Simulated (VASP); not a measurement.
# Ge3Pd in VASP: convergence with ENCUT

Input of the first run (ENCUT 200 eV); the others differ in this setting and in those tied to it:

The input INCAR:

```
SYSTEM = Ge3Pd
PREC = Accurate
ENCUT = 200
EDIFF = 1E-6
ISMEAR = 0
SIGMA = 0.02
LREAL = .False.
LASPH = .True.
NELM = 60
ALGO = Fast
ISIF = 2
LWAVE = .False.
LCHARG = .False.
GGA = PE
```

KPOINTS

```
Automatic mesh
0
Gamma
  5 5 5
  0 0 0
```

File POSCAR:

```
Ge3Pd
1.0
    4.1420230000      0.0000000000      0.0000000000
    0.0000000000      4.1420230000      0.0000000000
    0.0000000000      0.0000000000      4.1420230000
Pd Ge
1 3
Direct
   -0.0020900000      0.0018040000     -0.0000300000
    0.4997980000      0.5007090000     -0.0000360000
    0.5021540000     -0.0015710000      0.4996500000
    0.0013970000      0.4995600000      0.5050260000
```

Potentials or basis: VASP PAW PBE potentials, release 64 (Pd, Ge_d).

Run with:

```sh
$ cat potpaw_PBE.64/Pd/POTCAR potpaw_PBE.64/Ge_d/POTCAR > POTCAR
$ mpirun -np 1 vasp_std > vasp.out
```

The cell isn't the ideal one: atoms moved at random, drawn with an rms of 0.02 Å.

The cell comes from a database or a generator and needn't be the stable form of this composition.

Hardware: 1 thread of Intel(R) Xeon(R) Platinum 8259CL CPU @ 2.50GHz (Skylake/Cascade Lake) (shared host).

Question: The values tried are 200 eV, 250 eV, 300 eV, 350 eV, 400 eV, 450 eV, 500 eV, 600 eV, 800 eV, loosest first. From which on does the largest force stay within 0.005 eV/Å of the tightest run that finished?

Answer: From 250 eV on.

| ENCUT | energy less the tightest run, at zero smearing (meV/atom) | largest force (eV/Å) | SCF cycles | CPU time (s) | peak memory (GiB) |
| --- | --- | --- | --- | --- | --- |
| 200 eV | 1296.96 | 0.015 | 14 | 29 | 0.14 |
| 250 eV | 65.00 | 0.040 | 14 | 34 | 0.16 |
| 300 eV | -0.25 | 0.037 | 14 | 36 | 0.17 |
| 350 eV | -0.79 | 0.036 | 14 | 70 | 0.19 |
| 400 eV | 0.28 | 0.036 | 14 | 72 | 0.21 |
| 450 eV | 0.35 | 0.036 | 14 | 96 | 0.23 |
| 500 eV | 0.06 | 0.036 | 14 | 100 | 0.24 |
| 600 eV | -0.03 | 0.036 | 14 | 130 | 0.3 |
| 800 eV | 0.00 | 0.036 | 14 | 200 | 0.4 |

Against the tightest run, the energy stays within 1 meV/atom from 300 eV on. The tightest run that finished is the yardstick and may itself not be fully converged.
